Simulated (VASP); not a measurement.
Write the native input for VASP 6.6.1 that does the following.

```
Task                   : single point
Functional             : PBE
Potentials or basis    : VASP PAW PBE potentials, release 64 (Ba_sv, O, Sb)
Cutoff                 : 520 eV
k mesh                 : 6 × 6 × 1
Occupations            : fermi-dirac, width 0.05 eV
Spin                   : no spin polarisation
Dipole correction      : yes
Further INCAR settings : ALGO = Normal; EDIFF = 1e-07; NBANDS = 44
```

The structure of BaSbO3 lies in POSCAR:

```
BaSbO3
1.0
    5.3035989904      0.0000000000      0.0000000000
   -2.6517994952      4.5930514572      0.0000000000
    0.0000000000      0.0000000000     20.7602000000
Ba O Sb
2 6 2
Direct
    0.0000000000      0.0000000000      0.3612681959
    0.0000000000      0.0000000000      0.6387318041
    0.0000000000      0.3875000000      0.4489189497
    0.6125000000      0.6125000000      0.4489189497
    0.3875000000      0.0000000000      0.4489189497
    0.3875000000      0.3875000000      0.5510810503
    0.0000000000      0.6125000000      0.5510810503
    0.6125000000      0.0000000000      0.5510810503
    0.3333333333      0.6666666666      0.5000000000
    0.6666666667      0.3333333334      0.5000000000
```

The cell isn't the ideal one: the (0 0 1) slab of BaSb2O6, cut from the database cell, not relaxed.

The input as run:

INCAR

```
SYSTEM = BaSbO3
ALGO     = Normal         ! electronic algorithm
DIPOL    = 0.5 0.5 0.500
EDIFF    = 1E-7           ! SCF threshold, eV
ENCUT    = 520            ! plane-wave cutoff, eV
GGA      = PE             ! functional
IDIPOL   = 3            
ISIF     = 2              ! what is computed and relaxed
ISMEAR   = -1             ! smearing method
LASPH    = .True.         ! aspherical terms in the spheres
LCHARG   = .False.        ! write CHGCAR
LDIPOL   = .True.       
LREAL    = .False.        ! projectors in reciprocal space
LWAVE    = .False.        ! write WAVECAR
NBANDS   = 44             ! bands
NELM     = 80             ! most SCF steps
PREC     = Accurate       ! precision mode
SIGMA    = 0.05           ! smearing width, eV
```

KPOINTS

```
k-points
0
Gamma
  6 6 1
  0 0 0
```

Potentials or basis: VASP PAW PBE potentials, release 64 (Ba_sv, O, Sb).

The run is started by

```bash
$ cat potpaw_PBE.64/Ba_sv/POTCAR potpaw_PBE.64/O/POTCAR potpaw_PBE.64/Sb/POTCAR > POTCAR
$ mpirun -np 1 vasp_std > vasp.out
```

Results of the run:

```yaml
Largest_force: 2.675 eV/Å
Band_gap_on_the_k_mesh: none (metal or under the smearing width)
```

Wall time 2.7 min on 1 thread of AMD EPYC 9R45 96-Core Processor (Zen 5), with other jobs on the host, peak memory 0.6 GiB.
